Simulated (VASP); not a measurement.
# CaO in VASP: a series of runs

Runs on CaO. Level: PBE. Tasks: single point, molecular dynamics.

Program: VASP 6.6.1. These are calculated values, not measurements. Logs are shortened: lines on timing, memory, paths and dates and some standing lists are left out, and cuts for length are marked.

## (1) The cell of the first run

The typed cell holds 2 atoms: a = 3.399 Å, b = 3.399 Å, c = 3.399 Å, α = 60.00°, β = 60.00°, γ = 60.00°.

## (2) Single point, PBE

File INCAR:

```
SYSTEM = CaO
PREC = Accurate
ENCUT = 520
EDIFF = 1E-6
ISMEAR = 0
SIGMA = 0.1
LREAL = .False.
LASPH = .True.
NELM = 120
ALGO = Normal
ISIF = 2
LWAVE = .False.
LCHARG = .False.
GGA = PE
NBANDS = 15
NELECT = 15.0
GGA_COMPAT = .False.
```

File KPOINTS:

```
Automatic mesh
0
Gamma
  3 3 3
  0 0 0
```

File POSCAR:

```
CaO
1.0
    0.0000000000      2.4035556960      2.4035556960
    2.4035556960      0.0000000000      2.4035556960
    2.4035556960      2.4035556960      0.0000000000
Ca O
1 1
Direct
    0.0023382025     -0.0063876198      0.0041014236
    0.4852985108      0.5124836516      0.4876812307
```

Potentials or basis: VASP PAW PBE potentials, release 64 (Ca_sv, O).

Started as:

```console
$ cat potpaw_PBE.64/Ca_sv/POTCAR potpaw_PBE.64/O/POTCAR > POTCAR
$ mpirun -np 1 vasp_std > vasp.out
```

OUTCAR:

```text
SYSTEM = CaO
   PREC = Accurate
   ENCUT = 520
   EDIFF = 1E-6
   ISMEAR = 0
   LREAL = .False.
   LASPH = .True.
   NELM = 120
   ISIF = 2
   GGA = PE
   NELECT = 15.0

 ion  position               nearest neighbor table
   1  0.002  0.994  0.004-   2 2.32   2 2.40   2 2.40   2 2.41   2 2.41   2 2.48
   2  0.485  0.512  0.488-   1 2.32   1 2.40   1 2.40   1 2.41   1 2.41   1 2.48

  LATTYP: Found a face centered cubic cell.
 ALAT       =     4.8071113920

  Lattice vectors:

 A1 = (   0.0000000000,   2.4035556960,   2.4035556960)
 A2 = (   2.4035556960,   0.0000000000,   2.4035556960)
 A3 = (   2.4035556960,   2.4035556960,   0.0000000000)

Analysis of symmetry for initial positions (statically):
=====================================================================
 Subroutine PRICEL returns:
 Original cell was already a primitive cell.

 Routine SETGRP: Setting up the symmetry group for a
 face centered cubic supercell.

 Subroutine GETGRP returns: Found  1 space group operations
 (whereof  1 operations were pure point group operations)
 out of a pool of 48 trial point group operations.

The static configuration has the point symmetry C_1 .

Analysis of symmetry for dynamics (positions and initial velocities):
=====================================================================
 Subroutine PRICEL returns:
 Original cell was already a primitive cell.

 Routine SETGRP: Setting up the symmetry group for a
 face centered cubic supercell.

 Subroutine GETGRP returns: Found  1 space group operations
 (whereof  1 operations were pure point group operations)
 out of a pool of 48 trial point group operations.

The dynamic configuration has the point symmetry C_1 .

 Subroutine INISYM returns: Found  1 space group operations
 (whereof  1 operations are pure point group operations),
 and found     1 'primitive' translations

----------------------------------------------------------------------------------------

                                     Primitive cell

  volume of cell :      27.7711

  direct lattice vectors                    reciprocal lattice vectors
     0.000000000  2.403555696  2.403555696    -0.208025136  0.208025136  0.208025136
     2.403555696  0.000000000  2.403555696     0.208025136 -0.208025136  0.208025136
     2.403555696  2.403555696  0.000000000     0.208025136  0.208025136 -0.208025136

  length of vectors
[... 80 lines left out ...]
   TEBEG  =    0.0;   TEEND  =   0.0 temperature during run
   PSTRESS=    0.0 pullay stress
   NELECT =      15.0000    total number of electrons
   NUPDOWN=      -1.0000    fix difference up-down
   EMIN   =  10.00;   EMAX   =-10.00  energy-range for DOS
   EFERMI =   0.00;   METHOD = LEGACY
   ISMEAR =     0;   SIGMA  =   0.10  broadening in eV -4-tet -1-fermi 0-gaus
   EFERMI_NEDOS =   21; number of points for ismear=-14 and -15
   IALGO  =     38    algorithm
   IMIX   =      4    mixing-type and parameters
     AMIX     =   0.40;   BMIX     =  1.00
     AMIX_MAG =   1.60;   BMIX_MAG =  1.00
  volume/ion in A,a.u.               =      13.89        93.70
  Fermi-wavevector in a.u.,A,eV,Ry     =   1.333238  2.519455 24.184681  1.777524
  Thomas-Fermi vector in A             =   2.462112
   LORBIT       =      0    0 simple, 1 ext, 2 COOP (PROOUT), +10 PAW based schemes
   GGA     = PE    functional components
   LHFCALC =     F    Hartree Fock is set to
   AEXX    =    0.0000 exact exchange contribution
   IVDW    =     0    specifies the selected vdW correction
   LEPSILON=     F    determine dielectric tensor
   LRPA    =     F    only Hartree local field effects (RPA)
 non-spin polarized calculation
 Gauss-broadening in eV      SIGMA  =   0.10
  energy-cutoff  :      520.00
  volume of cell :       27.77
 maximum number of plane-waves:       751
 NGX is ok and might be reduce to    28
   NGX = 13   NGY = 13   NGZ = 13

 number of electron      15.0000000 magnetization

 Free energy of the ion-electron system (eV)
  ---------------------------------------------------
  ext. energy  EPLUGINS =         0.00000000
  ---------------------------------------------------
  free energy    TOTEN  =       -14.22024774 eV

  energy without entropy =      -14.20738801  energy(sigma->0) =      -14.21381787

 E-fermi :   0.5677     XC(G=0):  -9.8358

 val. band max:        0.2060420343   @ k =   0.3333   0.3333   0.3333
 cond. band min:       0.6388064095   @ k =   0.3333   0.3333   0.0000
 fundamental gap:      0.4327643752
 Fermi energy:         0.5677493238

 k-point     1 :       0.0000    0.0000    0.0000
  band No.  band energies     occupation
      1     -34.6978      2.00000
      2     -15.5053      2.00000
      3     -15.4766      2.00000
      4     -15.4765      2.00000
      5     -14.5959      2.00000
      6       0.8690      0.00002
      7       0.8749      0.00001
      8       0.8750      0.00001
      9       7.8256      0.00000
     10       9.3338      0.00000
     11       9.3517      0.00000
     12       9.3523      0.00000
     13      10.6610      0.00000
     14      10.6994      0.00000
[... 221 lines left out ...]
      2     -16.4904      2.00000
      3     -15.8963      2.00000
      4     -15.6031      2.00000
      5     -13.6464      2.00000
      6      -0.3106      2.00000
      7       0.1835      2.00000
      8       0.1902      2.00000
      9       8.9288      0.00000
     10      10.2488      0.00000
     11      11.4110      0.00000
     12      11.7380      0.00000
     13      12.7375      0.00000
     14      16.2470      0.00000
     15      16.7844      0.00000

------------------------ aborting loop because EDIFF is reached ----------------------------------------

  FORCE on cell =-STRESS in cart. coord.  units (eV):
  Direction    XX          YY          ZZ          XY          YZ          ZX
  --------------------------------------------------------------------------------------
  -------------------------------------------------------------------------------------
  Total       -5.1758873     -4.9916080     -5.1763045      0.0052804      0.0040039     -0.0002939
  in kB     -298.6089524   -287.9774560   -298.6330219      0.3046384      0.2309947     -0.0169537
  external PRESSURE =    -295.0731434 kB  Pullay stress =       0.0000000 kB

 VOLUME and BASIS-vectors are now :
 -----------------------------------------------------------------------------
  energy-cutoff  :      520.00
  volume of cell :       27.77
      direct lattice vectors                 reciprocal lattice vectors
     0.000000000  2.403555696  2.403555696    -0.208025136  0.208025136  0.208025136
     2.403555696  0.000000000  2.403555696     0.208025136 -0.208025136  0.208025136
     2.403555696  2.403555696  0.000000000     0.208025136  0.208025136 -0.208025136

 POSITION                                       TOTAL-FORCE (eV/Angst)
 -----------------------------------------------------------------------------------
      2.39806      0.01548      2.39382         0.040566     -0.563756      0.030344
      2.40395      2.33861      2.39822        -0.040566      0.563756     -0.030344
 -----------------------------------------------------------------------------------
    total drift:                                0.000006      0.000020     -0.000062

  FREE ENERGIE OF THE ION-ELECTRON SYSTEM (eV)
  ---------------------------------------------------
  free  energy   TOTEN  =       -14.2202477373 eV

  energy  without entropy=      -14.2073880084  energy(sigma->0) =      -14.21381787
```

OSZICAR:

```text
N       E                     dE             d eps       ncg     rms          rms(c)
DAV:   1     0.110241115356E+03    0.11024E+03   -0.75546E+03   420   0.972E+02
DAV:   2    -0.919047033978E+01   -0.11943E+03   -0.11344E+03   511   0.270E+02
DAV:   3    -0.135708384467E+02   -0.43804E+01   -0.42077E+01   462   0.522E+01
DAV:   4    -0.137120279758E+02   -0.14119E+00   -0.14110E+00   634   0.845E+00
DAV:   5    -0.137135682411E+02   -0.15403E-02   -0.15401E-02   477   0.854E-01    0.491E+00
DAV:   6    -0.141940685188E+02   -0.48050E+00   -0.17428E-01   504   0.564E+00    0.245E+00
DAV:   7    -0.142208477359E+02   -0.26779E-01   -0.17850E-01   490   0.380E+00    0.101E+00
DAV:   8    -0.142147077615E+02    0.61400E-02   -0.23687E-02   476   0.154E+00    0.553E-01
DAV:   9    -0.142198896269E+02   -0.51819E-02   -0.54455E-03   490   0.770E-01    0.751E-02
DAV:  10    -0.142201103780E+02   -0.22075E-03   -0.21226E-04   560   0.179E-01    0.370E-02
DAV:  11    -0.142202579557E+02   -0.14758E-03   -0.15696E-04   518   0.103E-01    0.227E-02
DAV:  12    -0.142202501175E+02    0.78381E-05   -0.13609E-05   448   0.327E-02    0.112E-02
DAV:  13    -0.142202479584E+02    0.21591E-05   -0.10519E-05   560   0.245E-02    0.203E-03
DAV:  14    -0.142202477373E+02    0.22112E-06   -0.41543E-07   252   0.630E-03
   1 F= -.14220248E+02 E0= -.14213818E+02  d E =-.128597E-01
```

stdout:

```text
POSCAR found type information on POSCAR CaO
 POSCAR found :  2 types and       2 ions
 scaLAPACK will be used
 LDA part: xc-table for (Slater+PW92), standard interpolation
 POSCAR, INCAR and KPOINTS ok, starting setup
 FFT: planning ... GRIDC
 FFT: planning ... GRID_SOFT
 FFT: planning ... GRID
 WAVECAR not read
 entering main loop
 the old and the new charge density differ
 old charge density:    16.00000 new   15.00000
    0.491E+00
```

It took 7.9 s on 1 thread of Intel Xeon Platinum 8375C at 2.90GHz (Ice Lake), shared host; peak memory 0.15 GiB.

What came out:

```yaml
Free_energy: -14.2202 eV
Largest_force: 0.566 eV/Å
```

Forces in eV/Å, atoms in the order of the input:
```
Ca   0.041 -0.564  0.030
O   -0.041  0.564 -0.030
```

Caveat: the k points lie up to 0.75 Å⁻¹ apart, too coarse for converged energies and pressures of a metal; the cell carries a net charge on a neutralising background, which shifts energy and pressure; the cell is charged against a uniform background, so pressure and absolute levels hang on convention; an odd number of electrons without spin polarisation forces a metal; a magnetic or distorted state may lie lower.

## (3) Single point, PBE

File INCAR:

```
PREC = Accurate
ENCUT = 600
EDIFF = 1E-6
ISMEAR = 0
SIGMA = 0.1
LREAL = F
LASPH = T
NELM = 120
ALGO = Normal
ISIF = 2
LWAVE = F
LCHARG = F
GGA = PE
NBANDS = 15
GGA_COMPAT = F
```

File KPOINTS:

```
regular mesh
0
Gamma
  5 5 5
```

File POSCAR:

```
CaO
1.0
    0.0000000000      2.4035556960      2.4035556960
    2.4035556960      0.0000000000      2.4035556960
    2.4035556960      2.4035556960      0.0000000000
Ca O
1 1
Direct
    0.0000000000      0.0000000000      0.0000000000
    0.5000000000      0.5000000000      0.5000000000
```

Potentials or basis: VASP PAW PBE potentials, release 64 (Ca_sv, O).

Started as:

```console
$ cat potpaw_PBE.64/Ca_sv/POTCAR potpaw_PBE.64/O/POTCAR > POTCAR
$ mpirun -np 1 vasp_std > vasp.out
```

Run time: 5.7 s. Hardware: 1 thread of Intel Xeon Platinum 8375C at 2.90GHz (Ice Lake), shared host; peak memory 0.15 GiB.

Results (log left out):

* Free energy: -12.8029 eV
* Pressure: 2.1 GPa
* Band gap on the k mesh: 3.82 eV (least direct gap 4.19 eV)

Levels at points of the mesh, in eV from the valence-band top:
| k point | band 6 | band 7 | band 8 | band 9 | band 10 | band 11 |
| --- | --- | --- | --- | --- | --- | --- |
| (0.00, 0.00, 0.00) | 0.00 | 0.00 | 0.00 | 4.71 | 6.22 | 6.22 |

Caveat: the k points lie up to 0.45 Å⁻¹ apart; an odd mesh through Γ misses points on the zone boundary, where band edges can lie.

## (4) Molecular dynamics, PBE

File INCAR:

```
SYSTEM = CaO
PREC = Normal
ENCUT = 440
EDIFF = 1E-5
ISMEAR = 0
SIGMA = 0.1
LREAL = .FALSE.
LASPH = .TRUE.
NELM = 120
ALGO = Normal
ISIF = 2
LWAVE = .FALSE.
LCHARG = .FALSE.
GGA = PE
NELECT = 15.0
IBRION = 0
NSW = 6
POTIM = 1.0
TEBEG = 1200.0
TEEND = 1200.0
ISYM = 0
NELMIN = 4
RANDOM_SEED = 24 0 0
MDALGO = 3
LANGEVIN_GAMMA = 10 10
GGA_COMPAT = .FALSE.
MAXMIX = 40
```

File KPOINTS:

```
Automatic mesh
0
G
  3 3 3
  0 0 0
```

POSCAR is that of step 3.

Started as:

```console
$ cat potpaw_PBE.64/Ca_sv/POTCAR potpaw_PBE.64/O/POTCAR > POTCAR
$ mpirun -np 1 vasp_std > vasp.out
```

Run time: 8.2 s. Hardware: 1 thread of Intel Xeon Platinum 8375C at 2.90GHz (Ice Lake), shared host; peak memory 0.13 GiB.

Step by step:
```
step  potential energy change (eV)  largest force (eV/Å)  pressure (GPa)  volume (Å³)  temperature (K)
   1                        0.0000                0.0000          -30.96        27.77             1222
   2                        0.0016                0.1493          -31.16        27.77             1093
   3                        0.0055                0.2768          -31.06        27.77              899
   4                        0.0115                0.4002          -30.97        27.77              918
   5                        0.0208                0.5374          -30.84        27.77             1007
   6                        0.0328                0.6744          -30.61        27.77             1027
```

Caveat: the k points lie up to 0.75 Å⁻¹ apart; the cell carries a net charge on a neutralising background, which shifts energy and pressure; the cell is charged against a uniform background, so pressure and absolute levels hang on convention; the cutoff is under 1.25 times the usual one of these potentials, so pressure, stress and relaxed cells hold a basis-set (Pulay) error.
